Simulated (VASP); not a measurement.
# In2Au (Fm-3m) in VASP: single point with r2SCAN

Aim: the single point of In2Au with r2SCAN.

Everything below comes from runs of VASP 6.6.1. Logs are shortened: lines on timing, memory, paths and dates and some standing lists are left out, and cuts for length are marked.

### Step 1. The cell of the first run

It takes space group Fm-3m (No. 225, cubic). The conventional cell has a = 6.569 Å, b = 6.569 Å, c = 6.569 Å, α = 90.00°, β = 90.00°, γ = 90.00°. Within 3.7 Å of Au (site symmetry m-3m) lie 8 In at 2.84 Å. In (site symmetry -43m) has 4 Au at 2.84 Å and 6 In at 3.28 Å within 3.7 Å.

### Step 2. Single point, r2SCAN

POSCAR

```
In2Au
1.0
    0.0000000000      3.2846540000      3.2846540000
    3.2846540000      0.0000000000      3.2846540000
    3.2846540000      3.2846540000      0.0000000000
Au In
1 2
Direct
    0.0000000000      0.0000000000      0.0000000000
    0.2500000000      0.2500000000      0.2500000000
    0.7500000000      0.7500000000      0.7500000000
```

INCAR.step1

```
ALGO = Normal
EDIFF = 1E-4
ENCUT = 520
GGA = PE
ISMEAR = -1
LASPH = T
LCHARG = F
LREAL = F
LWAVE = T
NBANDS = 26
NELM = 60
PREC = Accurate
SIGMA = 0.0134
```

INCAR.step2

```
ALGO = Normal
EDIFF = 1E-6
ENCUT = 520
ISIF = 2
ISMEAR = -1
ISTART = 1
LASPH = T
LCHARG = F
LMIXTAU = T
LREAL = F
LWAVE = F
METAGGA = R2SCAN
NBANDS = 26
NELM = 60
PREC = Accurate
SIGMA = 0.0134
```

KPOINTS

```
k-points
0
Gamma
  9 9 9
```

Potentials or basis: VASP PAW PBE potentials, release 64 (Au, In_d).

Run with:

```
cat potpaw_PBE.64/Au/POTCAR potpaw_PBE.64/In_d/POTCAR > POTCAR
cp INCAR.step1 INCAR
mpirun -np 1 vasp_std > vasp.out
cp INCAR.step2 INCAR
mpirun -np 1 vasp_std > vasp.out
```

OUTCAR:

```text
EDIFF = 1E-6
   ENCUT = 520
   ISIF = 2
   ISMEAR = -1
   ISTART = 1
   LASPH = T
   LREAL = F
   METAGGA = R2SCAN
   NELM = 60
   PREC = Accurate

 ion  position               nearest neighbor table
   1  0.000  0.000  0.000-   3 2.84   3 2.84   3 2.84   2 2.84   3 2.84   2 2.84   2 2.84   2 2.84

   2  0.250  0.250  0.250-   1 2.84   1 2.84   1 2.84   1 2.84   3 3.28   3 3.28   3 3.28   3 3.28
                             3 3.28   3 3.28
   3  0.750  0.750  0.750-   1 2.84   1 2.84   1 2.84   1 2.84   2 3.28   2 3.28   2 3.28   2 3.28
                             2 3.28   2 3.28

  LATTYP: Found a face centered cubic cell.
 ALAT       =     6.5693080000

  Lattice vectors:

 A1 = (   0.0000000000,   3.2846540000,   3.2846540000)
 A2 = (   3.2846540000,   0.0000000000,   3.2846540000)
 A3 = (   3.2846540000,   3.2846540000,   0.0000000000)

Analysis of symmetry for initial positions (statically):
=====================================================================
 Subroutine PRICEL returns:
 Original cell was already a primitive cell.

 Routine SETGRP: Setting up the symmetry group for a
 face centered cubic supercell.

 Subroutine GETGRP returns: Found 48 space group operations
 (whereof 48 operations were pure point group operations)
 out of a pool of 48 trial point group operations.

The static configuration has the point symmetry O_h .

Analysis of symmetry for dynamics (positions and initial velocities):
=====================================================================
 Subroutine PRICEL returns:
 Original cell was already a primitive cell.

 Routine SETGRP: Setting up the symmetry group for a
 face centered cubic supercell.

 Subroutine GETGRP returns: Found 48 space group operations
 (whereof 48 operations were pure point group operations)
 out of a pool of 48 trial point group operations.

The dynamic configuration has the point symmetry O_h .

 Subroutine INISYM returns: Found 48 space group operations
 (whereof 48 operations are pure point group operations),
 and found     1 'primitive' translations

----------------------------------------------------------------------------------------

                                     Primitive cell

  volume of cell :      70.8759

  direct lattice vectors                    reciprocal lattice vectors
     0.000000000  3.284654000  3.284654000    -0.152223035  0.152223035  0.152223035
     3.284654000  0.000000000  3.284654000     0.152223035 -0.152223035  0.152223035
     3.284654000  3.284654000  0.000000000     0.152223035  0.152223035 -0.152223035

  length of vectors
     4.645202235  4.645202235  4.645202235     0.263658030  0.263658030  0.263658030

  position of ions in fractional coordinates (direct lattice)
     0.000000000  0.000000000  0.000000000
     0.250000000  0.250000000  0.250000000
     0.750000000  0.750000000  0.750000000

  ion indices of the primitive-cell ions
   primitive index   ion index
                 1           1
                 2           2
                 3           3

----------------------------------------------------------------------------------------

 KPOINTS: k-points

Automatic generation of k-mesh.
 Grid dimensions read from file:
 generate k-points for:    9    9    9

 Generating k-lattice:

  Cartesian coordinates                     Fractional coordinates (reciprocal lattice)
    -0.016913671  0.016913671  0.016913671     0.111111111  0.000000000  0.000000000
     0.016913671 -0.016913671  0.016913671     0.000000000  0.111111111  0.000000000
     0.016913671  0.016913671 -0.016913671     0.000000000  0.000000000  0.111111111

  Length of vectors
     0.029295337  0.029295337  0.029295337

  Shift w.r.t. Gamma in fractional coordinates (k-lattice)
     0.000000000  0.000000000  0.000000000

 Subroutine IBZKPT returns following result:
 ===========================================

 Found     35 irreducible k-points:

 Following reciprocal coordinates:
            Coordinates               Weight
  0.000000  0.000000  0.000000      1.000000
  0.111111  0.000000  0.000000      8.000000
  0.222222  0.000000  0.000000      8.000000
  0.333333  0.000000  0.000000      8.000000
  0.444444  0.000000  0.000000      8.000000
  0.111111  0.111111  0.000000      6.000000
[... 16 lines left out ...]
 -0.333333  0.333333  0.000000     12.000000
  0.444444  0.444444  0.000000      6.000000
 [... further k-points ...]
   k-points           NKPTS =     35   k-points in BZ     NKDIM =     35   number of bands    NBANDS=     26
   number of dos      NEDOS =    301   number of ions     NIONS =      3
   total plane-waves  NPLWV =  46656
   dimension x,y,z NGX =    36 NGY =   36 NGZ =   36
   dimension x,y,z NGXF=    72 NGYF=   72 NGZF=   72
   ions per type =               1   2
   NGX,Y,Z   is equivalent  to a cutoff of  12.88, 12.88, 12.88 a.u.
   NGXF,Y,Z  is equivalent  to a cutoff of  25.77, 25.77, 25.77 a.u.
 SYSTEM =  unknown system
   PREC   = accura    normal or accurate (medium, high low for compatibility)
   ISTART =      1    job   : 0-new  1-cont  2-samecut
   ICHARG =      0    charge: 1-file 2-atom 10-const
   ISPIN  =      1    spin polarized calculation?
   LNONCOLLINEAR =      F non collinear calculations
   LSORBIT =      F    spin-orbit coupling
   LASPH  =      T    aspherical Exc in radial PAW
   ENCUT  =  520.0 eV  38.22 Ry    6.18 a.u.   8.64  8.64  8.64*2*pi/ulx,y,z
   NELM   =     60;   NELMIN=  2; NELMDL=  0     # of ELM steps
   EDIFF  = 0.1E-05   stopping-criterion for ELM
   LREAL  =      F    real-space projection
   EDIFFG = 0.1E-04   stopping-criterion for IOM
   NSW    =      0    number of steps for IOM
   IBRION =     -1    ionic relax: 0-MD 1-quasi-New 2-CG
   NFREE  =      0    steps in history (QN), initial steepest desc. (CG)
   ISIF   =      2    stress and relaxation
   ISYM   =      2    0-nonsym 1-usesym 2-fastsym
   POTIM  = 0.5000    time-step for ionic-motion
   TEBEG  =    0.0;   TEEND  =   0.0 temperature during run
   PSTRESS=    0.0 pullay stress
   NELECT =      37.0000    total number of electrons
   NUPDOWN=      -1.0000    fix difference up-down
   EMIN   =  10.00;   EMAX   =-10.00  energy-range for DOS
   EFERMI =   0.00;   METHOD = LEGACY
   ISMEAR =    -1;   SIGMA  =   0.01  broadening in eV -4-tet -1-fermi 0-gaus
   EFERMI_NEDOS =   21; number of points for ismear=-14 and -15
   IALGO  =     38    algorithm
   IMIX   =      4    mixing-type and parameters
     AMIX     =   0.40;   BMIX     =  1.00
     AMIX_MAG =   1.60;   BMIX_MAG =  1.00
  volume/ion in A,a.u.               =      23.63       159.43
  Fermi-wavevector in a.u.,A,eV,Ry     =   1.318183  2.491005 23.641578  1.737607
  Thomas-Fermi vector in A             =   2.448171
   LORBIT       =      0    0 simple, 1 ext, 2 COOP (PROOUT), +10 PAW based schemes
   METAGGA = R2SCAN    functional components
   LHFCALC =     F    Hartree Fock is set to
   AEXX    =    0.0000 exact exchange contribution
   IVDW    =     0    specifies the selected vdW correction
   LEPSILON=     F    determine dielectric tensor
   LRPA    =     F    only Hartree local field effects (RPA)
 non-spin polarized calculation
  energy-cutoff  :      520.00
  volume of cell :       70.88
 maximum number of plane-waves:      1932
   NGX = 17   NGY = 17   NGZ = 17

 number of electron      37.0000003 magnetization

 Free energy of the ion-electron system (eV)
  ---------------------------------------------------
  ext. energy  EPLUGINS =         0.00000000
  ---------------------------------------------------
  free energy    TOTEN  =       -96.67561198 eV

  energy without entropy =      -96.67384091  energy(sigma->0) =      -96.67472644

 E-fermi :   7.8310     XC(G=0): -11.4380

 val. band max:        7.8275370159   @ k =   0.4444   0.2222   0.1111
 cond. band min:       7.8618252420   @ k =   0.3333   0.1111   0.0000
 fundamental gap:      0.0342882261
 Fermi energy:         7.8310248557

 k-point     1 :       0.0000    0.0000    0.0000
  band No.  band energies     occupation
      1      -7.7777      2.00000
      2      -7.7777      2.00000
      3      -7.6291      2.00000
      4      -7.6291      2.00000
      5      -7.6291      2.00000
      6      -7.3615      2.00000
[... 18 lines left out ...]
     25      13.5874      0.00000
     26      13.5874      0.00000

 k-point     2 :       0.1111    0.0000    0.0000
  band No.  band energies     occupation
      1      -7.7598      2.00000
      2      -7.7598      2.00000
      3      -7.6288      2.00000
      4      -7.6205      2.00000
      5      -7.6205      2.00000
      6      -7.3688      2.00000
[... 18 lines left out ...]
     25      13.6378      0.00000
     26      13.6378      0.00000

 k-point     3 :       0.2222    0.0000    0.0000
  band No.  band energies     occupation
      1      -7.7085      2.00000
      2      -7.7085      2.00000
      3      -7.6217      2.00000
      4      -7.5961      2.00000
      5      -7.5961      2.00000
      6      -7.3902      2.00000
[... 18 lines left out ...]
     25      14.3285      0.00000
     26      14.3285      0.00000

 k-point     4 :       0.3333    0.0000    0.0000
  band No.  band energies     occupation
      1      -7.6301      2.00000
      2      -7.6301      2.00000
      3      -7.5980      2.00000
      4      -7.5588      2.00000
      5      -7.5588      2.00000
      6      -7.4241      2.00000
[... 18 lines left out ...]
     25      15.5478      0.00000
     26      15.5478      0.00000

 k-point     5 :       0.4444    0.0000    0.0000
  band No.  band energies     occupation
      1      -7.5622      2.00000
      2      -7.5362      2.00000
      3      -7.5362      2.00000
      4      -7.5133      2.00000
      5      -7.5133      2.00000
      6      -7.4674      2.00000
[... 18 lines left out ...]
     25      16.7535      0.00000
     26      16.7535      0.00000

 k-point     6 :       0.1111    0.1111    0.0000
  band No.  band energies     occupation
      1      -7.7719      2.00000
      2      -7.7373      2.00000
      3      -7.6392      2.00000
      4      -7.6132      2.00000
      5      -7.6132      2.00000
      6      -7.3740      2.00000
[... 427 lines left out ...]
 k-point    21 :       0.4444    0.3333    0.0000
  band No.  band energies     occupation
      1      -7.7191      2.00000
      2      -7.6910      2.00000
      3      -7.5480      2.00000
      4      -7.5040      2.00000
      5      -7.5024      2.00000
      6      -7.4658      2.00000
[... 18 lines left out ...]
     25      18.3036      0.00000
     26      18.5363      0.00000

 k-point    22 :      -0.4444    0.3333    0.0000
  band No.  band energies     occupation
      1      -7.6726      2.00000
      2      -7.6621      2.00000
      3      -7.5956      2.00000
      4      -7.5013      2.00000
      5      -7.4859      2.00000
      6      -7.4784      2.00000
[... 18 lines left out ...]
     25      17.2580      0.00000
     26      17.5951      0.00000

 k-point    23 :      -0.3333    0.3333    0.0000
  band No.  band energies     occupation
      1      -7.6317      2.00000
      2      -7.6099      2.00000
      3      -7.6049      2.00000
      4      -7.5375      2.00000
      5      -7.5109      2.00000
      6      -7.4568      2.00000
[... 18 lines left out ...]
     25      16.3435      0.00000
     26      16.9145      0.00000

 k-point    24 :       0.4444    0.4444    0.0000
  band No.  band energies     occupation
      1      -7.7294      2.00000
      2      -7.7103      2.00000
      3      -7.5792      2.00000
      4      -7.4958      2.00000
      5      -7.4958      2.00000
      6      -7.4644      2.00000
[... 18 lines left out ...]
     25      18.4808      0.00000
     26      18.4989      0.00000

 [... further k-points ...]
[... 5 lines left out ...]
  --------------------------------------------------------------------------------------
  -------------------------------------------------------------------------------------
  Total        0.1268918      0.1268918      0.1268918      0.0000000     -0.0000000     -0.0000000
  in kB        2.8684373      2.8684373      2.8684373      0.0000000     -0.0000000     -0.0000000
  external PRESSURE =       2.8684373 kB  Pullay stress =       0.0000000 kB

 VOLUME and BASIS-vectors are now :
 -----------------------------------------------------------------------------
  energy-cutoff  :      520.00
  volume of cell :       70.88
      direct lattice vectors                 reciprocal lattice vectors
     0.000000000  3.284654000  3.284654000    -0.152223035  0.152223035  0.152223035
     3.284654000  0.000000000  3.284654000     0.152223035 -0.152223035  0.152223035
     3.284654000  3.284654000  0.000000000     0.152223035  0.152223035 -0.152223035

 POSITION                                       TOTAL-FORCE (eV/Angst)
 -----------------------------------------------------------------------------------
      0.00000      0.00000      0.00000        -0.000000     -0.000000     -0.000000
      1.64233      1.64233      1.64233        -0.000000      0.000000     -0.000000
      4.92698      4.92698      4.92698         0.000000      0.000000      0.000000
 -----------------------------------------------------------------------------------
    total drift:                                0.000000      0.000000      0.000000

  FREE ENERGIE OF THE ION-ELECTRON SYSTEM (eV)
  ---------------------------------------------------
  free  energy   TOTEN  =       -96.6756119792 eV

  energy  without entropy=      -96.6738409087  energy(sigma->0) =      -96.67472644
```

Wall time 1.9 min (1 thread of Intel Xeon Platinum 8559C (Emerald Rapids), shared host); peak memory 0.25 GiB.

What came out:

- Free energy: -96.6756 eV
- Pressure: 0.3 GPa

Caveat: the PAW data sets were made with another functional, which shifts forces and pressure a little; spin-orbit coupling is left out, which moves the levels of the heavy elements.
